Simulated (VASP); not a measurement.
# TiAl₃: molecular dynamics with a thermostat

TiAl₃, I4/mmm (no. 139), 8 atoms in the cell. PBE, molecular dynamics; PAW potentials Ti, Al (PBE set).

Ensemble: NVT; Temperature set (K): 1000.

## Input

INCAR:
```
ALGO = Fast
ANDERSEN_PROB = 0.05
EDIFF = 1E-5
ENCUT = 240
GGA = PE
IBRION = 0
ISIF = 2
ISMEAR = -1
ISYM = 0
KPAR = 2
LASPH = True
LCHARG = False
LREAL = Auto
LWAVE = False
MDALGO = 1
NELM = 60
NELMIN = 4
NSW = 80
POTIM = 2.0
PREC = Normal
RANDOM_SEED = 818791 0 0
SIGMA = 0.05
TEBEG = 1000
TEEND = 1000
```

KPOINTS:
```
k-points
0
Gamma
  3 3 2
```

POSCAR:
```
TiAl3
1.0
    3.8222135426      0.0000000000      0.0000000000
    0.0000000000      3.8222135426      0.0000000000
    0.0000000000      0.0000000000      8.5613375894
Ti Al
2 6
Direct
    0.0000000000      0.0000000000      0.0000000000
    0.5000000000      0.5000000000      0.5000000000
    0.5000000000      0.0000000000      0.2500000000
    0.0000000000      0.5000000000      0.2500000000
    0.5000000000      0.5000000000      0.0000000000
    0.0000000000      0.5000000000      0.7500000000
    0.5000000000      0.0000000000      0.7500000000
    0.0000000000      0.0000000000      0.5000000000
```

Commands:
```
cat potpaw_PBE.64/Ti/POTCAR potpaw_PBE.64/Al/POTCAR > POTCAR
mpirun -np 2 vasp_std > vasp.out
```

## Result

- Mean temperature (K): 830
- Rise of the mean potential energy above the start (meV/atom): 91.3
- Electronic steps per ionic step after the first: 4.7

Course of the run:

| Time (fs) | Temperature (K) | Potential energy less the first (meV/atom) |
|---|---|---|
| 2 | 1000 | 0.0 |
| 14 | 573 | 48.4 |
| 26 | 147 | 102.3 |
| 38 | 694 | 67.6 |
| 50 | 765 | 55.2 |
| 62 | 561 | 86.9 |
| 74 | 402 | 102.4 |
| 88 | 717 | 82.7 |
| 100 | 849 | 77.3 |
| 112 | 1212 | 98.2 |
| 124 | 1006 | 117.5 |
| 136 | 743 | 170.0 |
| 148 | 1462 | 127.0 |
| 160 | 1161 | 116.1 |

REPORT:
```
MDALGO =   1
         ANDERSEN_PROB =  0.05000000
               SCALING =       0
                 CNEXP =     9.000   14.000
           RANDOM_SEED =            818791                0                0

   original number of atomic DOF:         21
   number of independent constraints:      0
   number of active DOF:                  21

========================================
         MD step No.       1
========================================

  Atomic velocities initialized by STEP_tb

  >Energies
                    E_tot             E_pot             E_kin               EPS                ES
   e_b>   -0.40118155E+02   -0.41022983E+02    0.90482782E+00    0.00000000E+00    0.00000000E+00

  >Temperature
               T_sim     T_inst
   tmprt>   1000.000   1000.003

  >Thermostat, num. of collisions:                0

           RANDOM_SEED =            818791              102                0

[... steps left out ...]

========================================
         MD step No.      80
========================================

  >Energies
                    E_tot             E_pot             E_kin               EPS                ES
   e_b>   -0.39043638E+02   -0.40094282E+02    0.10506440E+01    0.00000000E+00    0.00000000E+00

  >Temperature
               T_sim     T_inst
   tmprt>   1000.000   1161.156

  >Thermostat, num. of collisions:                1

           RANDOM_SEED =            818791             5000                0
```

OSZICAR:
```
N       E                     dE             d eps       ncg     rms          rms(c)
DAV:   1     0.473274275110E+02    0.47327E+02   -0.57099E+03   360   0.636E+02
DAV:   2    -0.378958080175E+02   -0.85223E+02   -0.82942E+02   386   0.168E+02
DAV:   3    -0.447433733317E+02   -0.68476E+01   -0.63074E+01   526   0.397E+01
DAV:   4    -0.449022146385E+02   -0.15884E+00   -0.15810E+00   472   0.597E+00
DAV:   5    -0.449039632046E+02   -0.17486E-02   -0.17467E-02   532   0.709E-01    0.193E+01
RMM:   6    -0.412385065340E+02    0.36655E+01   -0.38774E+01   369   0.390E+01    0.384E+00
RMM:   7    -0.410407097995E+02    0.19780E+00   -0.49579E+00   360   0.182E+01    0.464E+00
RMM:   8    -0.410584618975E+02   -0.17752E-01   -0.10764E+00   360   0.354E+00    0.314E+00
RMM:   9    -0.410612519972E+02   -0.27901E-02   -0.39416E-01   365   0.368E+00    0.252E+00
RMM:  10    -0.410372270077E+02    0.24025E-01   -0.77233E-02   360   0.231E+00    0.123E+00
RMM:  11    -0.410219953319E+02    0.15232E-01   -0.44568E-02   364   0.142E+00    0.243E-01
RMM:  12    -0.410237517466E+02   -0.17564E-02   -0.36927E-02   363   0.793E-01    0.176E-01
[... left out ...]
     77 T=  1592. E= -.38684434E+02 F= -.40124688E+02 E0= -.40109960E+02  EK= 0.14403E+01 SP= 0.00E+00 SK= 0.00E+00
     79 T=  1590. E= -.38684469E+02 F= -.40122986E+02 E0= -.40109009E+02  EK= 0.14385E+01 SP= 0.00E+00 SK= 0.00E+00
[... last step whole ...]
       N       E                     dE             d eps       ncg     rms          rms(c)
DAV:   1    -0.400942708725E+02    0.28714E-01   -0.21489E-02   530   0.130E+00    0.110E-02
RMM:   2    -0.400942792727E+02   -0.84002E-05   -0.19849E-04   360   0.111E-01    0.120E-02
RMM:   3    -0.400942813977E+02   -0.21250E-05   -0.26990E-05   252   0.432E-02    0.683E-03
RMM:   4    -0.400942818322E+02   -0.43446E-06   -0.72073E-06   212   0.231E-02
     80 T=  1161. E= -.39043638E+02 F= -.40094282E+02 E0= -.40080774E+02  EK= 0.10506E+01 SP= 0.00E+00 SK= 0.00E+00
```

Limits: 160 fs of 8 atoms are too short for converged averages; the cell is only 3.8 Å across, so each atom moves in step with near copies of itself.

VASP 6.6.1 took 88 s on 2 cores (Intel Xeon 6975P-C (Granite Rapids)), a shared host.
